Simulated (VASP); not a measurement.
# YMn2Si2 (I4/mmm) in VASP: single point with PBEsol

Aim: the single point of YMn2Si2 with PBEsol.

Program: VASP 6.6.1. These are calculated values, not measurements. Logs are shortened: lines on timing, memory, paths and dates and some standing lists are left out, and cuts for length are marked.

### Step 1. The cell of the first run

The structure is tetragonal, space group I4/mmm (No. 139). Conventional cell: a = 3.844 Å, b = 3.844 Å, c = 10.231 Å, α = 90.00°, β = 90.00°, γ = 90.00°. Within 3.9 Å of Y (site symmetry 4/mmm) lie 10 Si at 2.99 to 3.88 Å and 8 Mn at 3.20 Å and 4 Y at 3.84 Å. Within 3.2 Å of Mn (site symmetry -4m2) lie 4 Si at 2.33 Å and 4 Mn at 2.72 Å and 4 Y at 3.20 Å. Si (site symmetry 4mm) has 4 Mn at 2.33 Å and 1 Si at 2.47 Å and 4 Y at 2.99 Å within 3.1 Å.

### Step 2. Single point, PBEsol, collinear spin, ferromagnetic start

The input, INCAR:

```
SYSTEM = YMn2Si2
PREC     = Accurate       ! precision mode
ENCUT    = 520            ! plane-wave cutoff, eV
EDIFF    = 1E-6           ! SCF threshold, eV
ISMEAR   = 0              ! smearing method
SIGMA    = 0.1            ! smearing width, eV
LREAL    = .False.        ! projectors in reciprocal space
LASPH    = .True.         ! aspherical terms in the spheres
NELM     = 150            ! most SCF steps
ALGO     = Normal         ! electronic algorithm
ISIF     = 2              ! what is computed and relaxed
LWAVE    = .False.        ! write WAVECAR
LCHARG   = .False.        ! write CHGCAR
ISPIN    = 2              ! spin polarisation
MAGMOM   = 0 1.97 1.97 0 0 ! initial moments
LORBIT   = 11             ! projections on sites
LMAXMIX  = 4              ! l up to which the mixer works
GGA      = PS             ! functional
NBANDS   = 34             ! bands
KPAR     = 4
```

The input, KPOINTS:

```
Automatic mesh
0
Gamma
  12 12 12
  0 0 0
```

The input, POSCAR:

```
YMn2Si2
1.0
   -1.9219565487      1.9219565487      5.1156211311
    1.9219565487     -1.9219565487      5.1156211311
    1.9219565487      1.9219565487     -5.1156211311
Y Mn Si
1 2 2
Direct
    0.0000000000      0.0000000000      0.0000000000
    0.7500000000      0.2500000000      0.5000000000
    0.2500000000      0.7500000000      0.5000000000
    0.3793634092      0.3793634092      0.0000000000
    0.6206365908      0.6206365908      0.0000000000
```

Potentials or basis: VASP PAW PBE potentials, release 64 (Y_sv, Mn_pv, Si).

Run with:

```console
> cat potpaw_PBE.64/Y_sv/POTCAR potpaw_PBE.64/Mn_pv/POTCAR potpaw_PBE.64/Si/POTCAR > POTCAR
> mpirun -np 4 vasp_std > vasp.out
```

OUTCAR:

```text
SYSTEM = YMn2Si2
   PREC = Accurate
   ENCUT = 520
   EDIFF = 1E-6
   ISMEAR = 0
   LREAL = .False.
   LASPH = .True.
   NELM = 150
   ISIF = 2
   ISPIN = 2
   LORBIT = 11
   GGA = PS

 ion  position               nearest neighbor table
   1  0.000  0.000  0.000-   5 2.99   4 2.99   5 2.99   4 2.99   5 2.99   4 2.99   4 2.99   5 2.99
                             2 3.20   3 3.20   2 3.20   3 3.20   2 3.20   2 3.20   3 3.20   3 3.20
   2  0.750  0.250  0.500-   4 2.33   5 2.33   4 2.33   5 2.33   3 2.72   3 2.72   3 2.72   3 2.72
                             1 3.20   1 3.20   1 3.20   1 3.20
   3  0.250  0.750  0.500-   4 2.33   5 2.33   4 2.33   5 2.33   2 2.72   2 2.72   2 2.72   2 2.72
                             1 3.20   1 3.20   1 3.20   1 3.20
   4  0.379  0.379  0.000-   2 2.33   3 2.33   3 2.33   2 2.33   5 2.47   1 2.99   1 2.99   1 2.99
                             1 2.99
   5  0.621  0.621  0.000-   3 2.33   2 2.33   2 2.33   3 2.33   4 2.47   1 2.99   1 2.99   1 2.99
                             1 2.99

  LATTYP: Found a body centered tetragonal cell.
 ALAT       =     3.8439130974
 C/A-ratio  =     2.6616736651

  Lattice vectors:

 A1 = (  -1.9219565487,   1.9219565487,   5.1156211311)
 A2 = (   1.9219565487,  -1.9219565487,   5.1156211311)
 A3 = (   1.9219565487,   1.9219565487,  -5.1156211311)

Analysis of symmetry for initial positions (statically):
=====================================================================
 Subroutine PRICEL returns:
 Original cell was already a primitive cell.

 Routine SETGRP: Setting up the symmetry group for a
 body centered tetragonal supercell.

 Subroutine GETGRP returns: Found 16 space group operations
 (whereof 16 operations were pure point group operations)
 out of a pool of 16 trial point group operations.

The static configuration has the point symmetry D_4h.

Analysis of symmetry for dynamics (positions and initial velocities):
=====================================================================
 Subroutine PRICEL returns:
 Original cell was already a primitive cell.

 Routine SETGRP: Setting up the symmetry group for a
 body centered tetragonal supercell.

 Subroutine GETGRP returns: Found 16 space group operations
 (whereof 16 operations were pure point group operations)
 out of a pool of 16 trial point group operations.

The dynamic configuration has the point symmetry D_4h.

Analysis of structural, dynamic, and magnetic symmetry:
=====================================================================
 Subroutine PRICEL returns:
 Original cell was already a primitive cell.

 Routine SETGRP: Setting up the symmetry group for a
 body centered tetragonal supercell.

 Subroutine GETGRP returns: Found 16 space group operations
 (whereof 16 operations were pure point group operations)
 out of a pool of 16 trial point group operations.

The overall configuration has the point symmetry D_4h.

 Subroutine INISYM returns: Found 16 space group operations
 (whereof 16 operations are pure point group operations),
 and found     1 'primitive' translations

----------------------------------------------------------------------------------------

                                     Primitive cell

  volume of cell :      75.5867

  direct lattice vectors                    reciprocal lattice vectors
    -1.921956549  1.921956549  5.115621131     0.000000000  0.260151563  0.097739842
     1.921956549 -1.921956549  5.115621131     0.260151563  0.000000000  0.097739842
     1.921956549  1.921956549 -5.115621131     0.260151563  0.260151563  0.000000000

  length of vectors
     5.792876100  5.792876100  5.792876100     0.277906301  0.277906301  0.367909869

  position of ions in fractional coordinates (direct lattice)
     0.000000000  0.000000000  0.000000000
     0.750000000  0.250000000  0.500000000
     0.250000000  0.750000000  0.500000000
     0.379363409  0.379363409  0.000000000
     0.620636591  0.620636591  0.000000000

  ion indices of the primitive-cell ions
[... 37 lines left out ...]
  0.166667 -0.000000  0.000000      8.000000
  0.250000  0.000000  0.000000      8.000000
  0.333333 -0.000000  0.000000      8.000000
  0.416667  0.000000  0.000000      8.000000
[... 16 lines left out ...]
  0.500000  0.166667 -0.000000     16.000000
 -0.416667  0.166667 -0.000000     16.000000
 [... further k-points ...]
   k-points           NKPTS =    163   k-points in BZ     NKDIM =    163   number of bands    NBANDS=     34
   number of dos      NEDOS =    301   number of ions     NIONS =      5
   total plane-waves  NPLWV = 110592
   dimension x,y,z NGX =    48 NGY =   48 NGZ =   48
   dimension x,y,z NGXF=    96 NGYF=   96 NGZF=   96
   ions per type =               1   2   2
   NGX,Y,Z   is equivalent  to a cutoff of  13.78, 13.78, 13.78 a.u.
   NGXF,Y,Z  is equivalent  to a cutoff of  27.55, 27.55, 27.55 a.u.
 SYSTEM =  YMn2Si2
   PREC   = accura    normal or accurate (medium, high low for compatibility)
   ISTART =      0    job   : 0-new  1-cont  2-samecut
   ICHARG =      2    charge: 1-file 2-atom 10-const
   ISPIN  =      2    spin polarized calculation?
   LNONCOLLINEAR =      F non collinear calculations
   LSORBIT =      F    spin-orbit coupling
   LASPH  =      T    aspherical Exc in radial PAW
   ENCUT  =  520.0 eV  38.22 Ry    6.18 a.u.  10.77 10.77 10.77*2*pi/ulx,y,z
   NELM   =    150;   NELMIN=  2; NELMDL= -5     # of ELM steps
   EDIFF  = 0.1E-05   stopping-criterion for ELM
   LREAL  =      F    real-space projection
   EDIFFG = 0.1E-04   stopping-criterion for IOM
   NSW    =      0    number of steps for IOM
   IBRION =     -1    ionic relax: 0-MD 1-quasi-New 2-CG
   NFREE  =      0    steps in history (QN), initial steepest desc. (CG)
   ISIF   =      2    stress and relaxation
   ISYM   =      2    0-nonsym 1-usesym 2-fastsym
   POTIM  = 0.5000    time-step for ionic-motion
   TEBEG  =    0.0;   TEEND  =   0.0 temperature during run
   PSTRESS=    0.0 pullay stress
   NELECT =      45.0000    total number of electrons
   NUPDOWN=      -1.0000    fix difference up-down
   EMIN   =  10.00;   EMAX   =-10.00  energy-range for DOS
   EFERMI =   0.00;   METHOD = LEGACY
   ISMEAR =     0;   SIGMA  =   0.10  broadening in eV -4-tet -1-fermi 0-gaus
   EFERMI_NEDOS =   21; number of points for ismear=-14 and -15
   IALGO  =     38    algorithm
   IMIX   =      4    mixing-type and parameters
     AMIX     =   0.40;   BMIX     =  1.00
     AMIX_MAG =   1.60;   BMIX_MAG =  1.00
  volume/ion in A,a.u.               =      15.12       102.02
  Fermi-wavevector in a.u.,A,eV,Ry     =   1.377200  2.602532 25.805915  1.896681
  Thomas-Fermi vector in A             =   2.502376
   LORBIT       =     11    0 simple, 1 ext, 2 COOP (PROOUT), +10 PAW based schemes
   GGA     = PS    functional components
   LHFCALC =     F    Hartree Fock is set to
   AEXX    =    0.0000 exact exchange contribution
   IVDW    =     0    specifies the selected vdW correction
   LEPSILON=     F    determine dielectric tensor
   LRPA    =     F    only Hartree local field effects (RPA)
 spin polarized calculation
 Gauss-broadening in eV      SIGMA  =   0.10
  energy-cutoff  :      520.00
  volume of cell :       75.59
 maximum number of plane-waves:      2054
 NGX is ok and might be reduce to    48
   NGX = 21   NGY = 21   NGZ = 21

 number of electron      44.9999999 magnetization       3.3749206

 Free energy of the ion-electron system (eV)
  ---------------------------------------------------
  ext. energy  EPLUGINS =         0.00000000
  ---------------------------------------------------
  free energy    TOTEN  =       -41.07637904 eV

  energy without entropy =      -41.06371500  energy(sigma->0) =      -41.07004702

 E-fermi :   7.6708     XC(G=0): -11.8453

 val. band max:        7.6684351627   @ k =  -0.2500   0.5000   0.1667
 cond. band min:       7.6709688824   @ k =   0.1667   0.0833   0.0833
 fundamental gap:      0.0025337197
 Fermi energy:         7.6707544841

 spin component 1

 k-point     1 :       0.0000    0.0000    0.0000
  band No.  band energies     occupation
      1     -40.7429      1.00000
      2     -40.7429      1.00000
      3     -40.6106      1.00000
      4     -40.5961      1.00000
      5     -40.5961      1.00000
      6     -40.5751      1.00000
[... 877 lines left out ...]
     33      13.6830      0.00000
     34      14.6641      0.00000

 [... further k-points ...]

 spin component 2

 k-point     1 :       0.0000    0.0000    0.0000
  band No.  band energies     occupation
      1     -38.8733      1.00000
      2     -38.8733      1.00000
      3     -38.7995      1.00000
      4     -38.7605      1.00000
      5     -38.7137      1.00000
      6     -38.7137      1.00000
[... 877 lines left out ...]
     33      13.9832      0.00000
     34      14.7987      0.00000

 [... further k-points ...]

------------------------ aborting loop because EDIFF is reached ----------------------------------------

  FORCE on cell =-STRESS in cart. coord.  units (eV):
  Direction    XX          YY          ZZ          XY          YZ          ZX
  --------------------------------------------------------------------------------------
  -------------------------------------------------------------------------------------
  Total        0.0591962      0.0591962      0.0174743      0.0000000     -0.0000000     -0.0000000
  in kB        1.2547539      1.2547539      0.3703939      0.0000000     -0.0000000     -0.0000000
  external PRESSURE =       0.9599672 kB  Pullay stress =       0.0000000 kB

 VOLUME and BASIS-vectors are now :
 -----------------------------------------------------------------------------
  energy-cutoff  :      520.00
  volume of cell :       75.59
      direct lattice vectors                 reciprocal lattice vectors
    -1.921956549  1.921956549  5.115621131     0.000000000  0.260151563  0.097739842
     1.921956549 -1.921956549  5.115621131     0.260151563  0.000000000  0.097739842
     1.921956549  1.921956549 -5.115621131     0.260151563  0.260151563  0.000000000

 POSITION                                       TOTAL-FORCE (eV/Angst)
 -----------------------------------------------------------------------------------
      0.00000      0.00000      0.00000         0.000000      0.000000     -0.000000
     -0.00000      1.92196      2.55781         0.000000      0.000000     -0.000000
      1.92196     -0.00000      2.55781         0.000000      0.000000     -0.000000
      0.00000      0.00000      3.88136        -0.000000     -0.000000      0.017094
      0.00000      0.00000      6.34988        -0.000000     -0.000000     -0.017094
 -----------------------------------------------------------------------------------
    total drift:                                0.000000     -0.000000      0.000000

  FREE ENERGIE OF THE ION-ELECTRON SYSTEM (eV)
  ---------------------------------------------------
  free  energy   TOTEN  =       -41.0763790448 eV

  energy  without entropy=      -41.0637149955  energy(sigma->0) =      -41.07004702

 total charge

# of ion       s       p       d       f       tot
--------------------------------------------------
    1        2.188   6.418   1.083   0.045   9.734
    2        0.348   6.358   5.185   0.000  11.891
    3        0.348   6.358   5.185   0.000  11.891
    4        0.763   0.977   0.000   0.000   1.740
    5        0.763   0.977   0.000   0.000   1.740
--------------------------------------------------
tot          4.411  21.087  11.453   0.045  36.996

 magnetization (x)

# of ion       s       p       d       f       tot
--------------------------------------------------
    1       -0.007  -0.015  -0.054  -0.001  -0.077
    2        0.010   0.015   1.756   0.000   1.781
    3        0.010   0.015   1.756   0.000   1.781
    4       -0.012  -0.057   0.000   0.000  -0.069
    5       -0.012  -0.057   0.000   0.000  -0.069
--------------------------------------------------
tot         -0.011  -0.098   3.458  -0.001   3.348
```

It took 10 min on 4 MPI ranks of Intel Xeon Platinum 8259CL at 2.50GHz (Skylake/Cascade Lake), shared host; peak memory 0.92 GiB.

Results:

```
Free energy                                           : -41.0764 eV
Pressure                                              : 0.1 GPa
Largest force                                         : 0.017 eV/Å
Net moment                                            : 3.37 μB per cell
Site moments                                          : Y -0.08; Mn +1.78; Si -0.07 μB
Valence electrons inside the program's atomic spheres : Y 9.73; Mn 11.89; Si 1.74
```

Forces on the atoms (eV/Å):
```
Y    0.000  0.000  0.000
Mn   0.000  0.000  0.000
Mn   0.000  0.000  0.000
Si   0.000  0.000  0.017
Si   0.000  0.000 -0.017
```

Caveat: the PAW data sets were made with another functional, which shifts forces and pressure a little.
